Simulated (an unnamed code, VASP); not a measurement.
# Cross-check of CO2 between VASP and the unnamed code

Wanted: the spread between two codes on one cell, functional and k mesh. The cell is taken from a series of runs on this material, whose earlier steps may have relaxed, scaled, displaced or heated it; both programs get it as it stands.

Calculated with the unnamed code; plane waves, with VASP 6.6.1 beside it; HSE06.

### Step 1. The starting structure

It takes space group Pa-3 (No. 205, cubic). The conventional cell has a = 5.470 Å, b = 5.470 Å, c = 5.470 Å, α = 90.00°, β = 90.00°, γ = 90.00°. Nearest to C lie 2 O at 1.17 Å. Nearest to O lie 1 C at 1.17 Å. Farther neighbours and most contacts between anions are not listed.

Structure file:

```cif
data_structure
_symmetry_space_group_name_H-M 'Pa-3'
_symmetry_Int_Tables_number 205
_cell_length_a 5.4696
_cell_length_b 5.4696
_cell_length_c 5.4696
_cell_angle_alpha 90.000
_cell_angle_beta 90.000
_cell_angle_gamma 90.000
_cell_volume 163.63
loop_
_atom_site_label
_atom_site_type_symbol
_atom_site_symmetry_multiplicity
_atom_site_Wyckoff_symbol
_atom_site_fract_x
_atom_site_fract_y
_atom_site_fract_z
_atom_site_occupancy
C1 C 4 a 0.00000 0.00000 0.00000 1
O1 O 8 c 0.12324 0.12324 0.12324 1
```

### Step 2. VASP: single point, HSE06

A single point takes one fixed geometry, so differences don't come from the geometry; what else differs is listed under the comparison.

Lines of VASP's logs that name or quote its potential files are left out.

The run reads the wave functions of an earlier VASP run, which isn't shown here.

Input file INCAR:

```
SYSTEM = CO2
PREC = Accurate
ENCUT = 520
EDIFF = 1E-06
NELM = 100
ISMEAR = 0
SIGMA = 0.01
LREAL = .FALSE.
ALGO = Normal
LHFCALC = .TRUE.
AEXX = 0.25
GGA = PE
HFSCREEN = 0.208
LASPH = .TRUE.
NBANDS = 44
PRECFOCK = Fast
LORBIT = 11
LWAVE = .FALSE.
LCHARG = .FALSE.
ISIF = 2
```

Input file POSCAR:

```
CO2
1.0
    5.4695879136      0.0000000000      0.0000000000
    0.0000000000      5.4695879136      0.0000000000
    0.0000000000      0.0000000000      5.4695879136
C O
4 8
Direct
    0.0000000000      0.0000000000      0.0000000000
    0.5000000000      0.0000000000      0.5000000000
    0.5000000000      0.5000000000      0.0000000000
    0.0000000000      0.5000000000      0.5000000000
    0.1232437577      0.1232437577      0.1232437577
    0.3767562423      0.8767562423      0.6232437577
    0.6232437577      0.3767562423      0.8767562423
    0.8767562423      0.6232437577      0.3767562423
    0.8767562423      0.8767562423      0.8767562423
    0.6232437577      0.1232437577      0.3767562423
    0.3767562423      0.6232437577      0.1232437577
    0.1232437577      0.3767562423      0.6232437577
```

Input file KPOINTS:

```
Automatic mesh
0
Gamma
2 2 2
0 0 0
```

PAW data sets: C and O (PBE family, release 64).

Launch:

```console
> export OMP_NUM_THREADS=3
> mpirun -np 1 vasp_std
```

Numbers of over 12 decimals in the logs are rounded to 6 here.

The log of the run:

```text
[banner, memory and clock lines left out]
running    1 mpi-ranks, on    1 nodes
 distrk:  each k-point on    1 cores,    1 groups
 distr:  one band on    1 cores,    1 groups
 Offloading initialized ...    1 GPUs detected
 POSCAR found type information on POSCAR C O
 POSCAR found :  2 types and      12 ions
 LDA part: xc-table for (Slater+PW92), standard interpolation
 found WAVECAR, reading the header
 POSCAR, INCAR and KPOINTS ok, starting setup
 FFT: planning ... GRIDC
 FFT: planning ... GRID_SOFT
 FFT: planning ... GRID
 reading WAVECAR
 the WAVECAR file was read successfully
 initial charge from wavefunction
 entering main loop
       N       E                     dE             d eps       ncg     rms          rms(c)
DAV:   1    -0.113631139994E+03   -0.11363E+03   -0.14186E+00   388   0.953E+00    0.154E+00
DAV:   2    -0.113618534330E+03    0.12606E-01   -0.20523E-01   400   0.247E+00    0.992E-01
DAV:   3    -0.113608371720E+03    0.10163E-01   -0.36666E-02   400   0.106E+00    0.534E-01
DAV:   4    -0.113608855373E+03   -0.48365E-03   -0.62883E-03   408   0.413E-01    0.306E-01
DAV:   5    -0.113608103079E+03    0.75229E-03   -0.11991E-03   376   0.208E-01    0.148E-01
DAV:   6    -0.113608048531E+03    0.54548E-04   -0.29770E-04   412   0.103E-01    0.834E-02
DAV:   7    -0.113608003641E+03    0.44890E-04   -0.12197E-05   408   0.225E-02    0.494E-02
DAV:   8    -0.113607992453E+03    0.11188E-04   -0.11825E-05   404   0.190E-02    0.293E-02
DAV:   9    -0.113607990050E+03    0.24025E-05   -0.18268E-06   188   0.910E-03    0.171E-02
DAV:  10    -0.113607989498E+03    0.55247E-06   -0.12129E-06   188   0.771E-03
   1 F= -.11360799E+03 E0= -.11360799E+03  d E =-.142546E-22
```

Parts of OUTCAR (step 2):

```text
ion  position               nearest neighbor table
   1  0.000  0.000  0.000-   5 1.17   9 1.17
   2  0.500  0.000  0.500-   6 1.17  10 1.17
   3  0.500  0.500  0.000-   7 1.17  11 1.17
   4  0.000  0.500  0.500-   8 1.17  12 1.17
   5  0.123  0.123  0.123-   1 1.17
   6  0.377  0.877  0.623-   2 1.17
   7  0.623  0.377  0.877-   3 1.17
   8  0.877  0.623  0.377-   4 1.17
   9  0.877  0.877  0.877-   1 1.17
  10  0.623  0.123  0.377-   2 1.17
  11  0.377  0.623  0.123-   3 1.17
  12  0.123  0.377  0.623-   4 1.17

  LATTYP: Found a simple cubic cell.
 ALAT       =     5.4695879136

 Subroutine GETGRP returns: Found 24 space group operations
 (whereof  6 operations were pure point group operations)

The static configuration has the point symmetry S_6 .
 The point group associated with its full space group is T_h .

 Found      4 irreducible k-points:

   k-points           NKPTS =      4   k-points in BZ     NKDIM =      8   number of bands    NBANDS=     44

   dimension x,y,z NGX =    42 NGY =   42 NGZ =   42
   dimension x,y,z NGXF=    84 NGYF=   84 NGZF=   84

   ENCUT  =  520.0 eV  38.22 Ry    6.18 a.u.  10.17 10.17 10.17*2*pi/ulx,y,z

   NELECT =      64.0000    total number of electrons

 k-points in reciprocal lattice and weights: Automatic mesh
   0.00000000  0.00000000  0.00000000       0.125
   0.50000000  0.00000000  0.00000000       0.375
   0.50000000  0.50000000  0.00000000       0.375
   0.50000000  0.50000000  0.50000000       0.125

  exchange ACFDT corr.  =         0.00000000  see jH, gK, PRB 81, 115126

 average (electrostatic) potential at core
       1 -54.7456       2 -54.7456       3 -54.7456       4 -54.7456       5 -71.0186
       6 -71.0186       7 -71.0186       8 -71.0186       9 -71.0186      10 -71.0186
      11 -71.0186      12 -71.0186

 E-fermi :  -4.3385

 k-point     1 :       0.0000    0.0000    0.0000
  band No.  band energies     occupation
    ...
     28      -4.6562      2.00000
     29      -4.6562      2.00000
     30      -4.6562      2.00000
     31      -4.4063      2.00000
     32      -4.4063      2.00000
     33       4.2095      0.00000
     34       5.5218      0.00000
     35       5.5218      0.00000
     36       5.5219      0.00000
     37       5.8791      0.00000
    ...

 k-point     2 :       0.5000    0.0000    0.0000
  band No.  band energies     occupation
    ...
     28      -4.8655      2.00000
     29      -4.7852      2.00000
     30      -4.7852      2.00000
     31      -4.4973      2.00000
     32      -4.4973      2.00000
     33       5.4381      0.00000
     34       5.4381      0.00000
     35       5.7096      0.00000
     36       5.7096      0.00000
     37       6.0340      0.00000
    ...

 k-point     3 :       0.5000    0.5000    0.0000
  band No.  band energies     occupation
    ...
     28      -4.8184      2.00000
     29      -4.7504      2.00000
     30      -4.7504      2.00000
     31      -4.7504      2.00000
     32      -4.7504      2.00000
     33       5.4299      0.00000
     34       5.4299      0.00000
     35       5.4299      0.00000
     36       5.4299      0.00000
     37       6.3229      0.00000
    ...

  Total       -0.6177646     -0.6177646     -0.6177646      0.0000000     -0.0000000     -0.0000000
  in kB       -6.0488074     -6.0488074     -6.0488074      0.0000000     -0.0000000     -0.0000000
  external PRESSURE =      -6.0488074 kB  Pullay stress =       0.0000000 kB

  energy-cutoff  :      520.00
  volume of cell :      163.63
      direct lattice vectors                 reciprocal lattice vectors
     5.469587914  0.000000000  0.000000000     0.182829130  0.000000000  0.000000000
     0.000000000  5.469587914  0.000000000     0.000000000  0.182829130  0.000000000
     0.000000000  0.000000000  5.469587914     0.000000000  0.000000000  0.182829130

 POSITION                                       TOTAL-FORCE (eV/Angst)
 -----------------------------------------------------------------------------------
      0.00000      0.00000      0.00000         0.000000      0.000000      0.000000
      2.73479      0.00000      2.73479         0.000000      0.000000      0.000000
      2.73479      2.73479      0.00000         0.000000      0.000000      0.000000
      0.00000      2.73479      2.73479         0.000000      0.000000      0.000000
      0.67409      0.67409      0.67409        -0.420113     -0.420113     -0.420113
      2.06070      4.79550      3.40889         0.420113      0.420113     -0.420113
      3.40889      2.06070      4.79550        -0.420113      0.420113      0.420113
      4.79550      3.40889      2.06070         0.420113     -0.420113      0.420113
      4.79550      4.79550      4.79550         0.420113      0.420113      0.420113
      3.40889      0.67409      2.06070        -0.420113     -0.420113      0.420113
      2.06070      3.40889      0.67409         0.420113     -0.420113     -0.420113
      0.67409      2.06070      3.40889        -0.420113      0.420113     -0.420113
 -----------------------------------------------------------------------------------
    total drift:                               -0.000000     -0.000000     -0.000000

  FREE ENERGIE OF THE ION-ELECTRON SYSTEM (eV)
  ---------------------------------------------------
  free  energy   TOTEN  =      -113.6079894977 eV

  energy  without entropy=     -113.6079894977  energy(sigma->0) =     -113.60798950

 total charge
# of ion       s       p       d       tot
------------------------------------------
    1        0.947   1.781   0.000   2.728
    2        0.947   1.781   0.000   2.728
    3        0.947   1.781   0.000   2.728
    4        0.947   1.781   0.000   2.728
    5        1.609   3.587   0.000   5.197
    6        1.609   3.587   0.000   5.197
    7        1.609   3.587   0.000   5.197
    8        1.609   3.587   0.000   5.197
    9        1.609   3.587   0.000   5.197
   10        1.609   3.587   0.000   5.197
   11        1.609   3.587   0.000   5.197
   12        1.609   3.587   0.000   5.197
--------------------------------------------------
tot         16.662  35.824   0.000  52.486

[... 1 further part left out ...]
```

The gap is read on the k-mesh alone, so it is an upper bound where the band edges lie off the mesh.

[end of part 1 of 2]

[Lines on the potential files, build, host, timing and source positions are cut from VASP's logs without a mark.]

[Logs are printed without paths, hosts, clocks, repeated set-up lines and the standing remarks that a program may print on its own settings, such as how far it seeks lower states.]

[Hosts, paths, dates, database ids (printed as entryN), source tags and the programs' standing remarks are cut or masked in the printed files.]

[VASP runs that did not converge can be left out without a line of their own.]
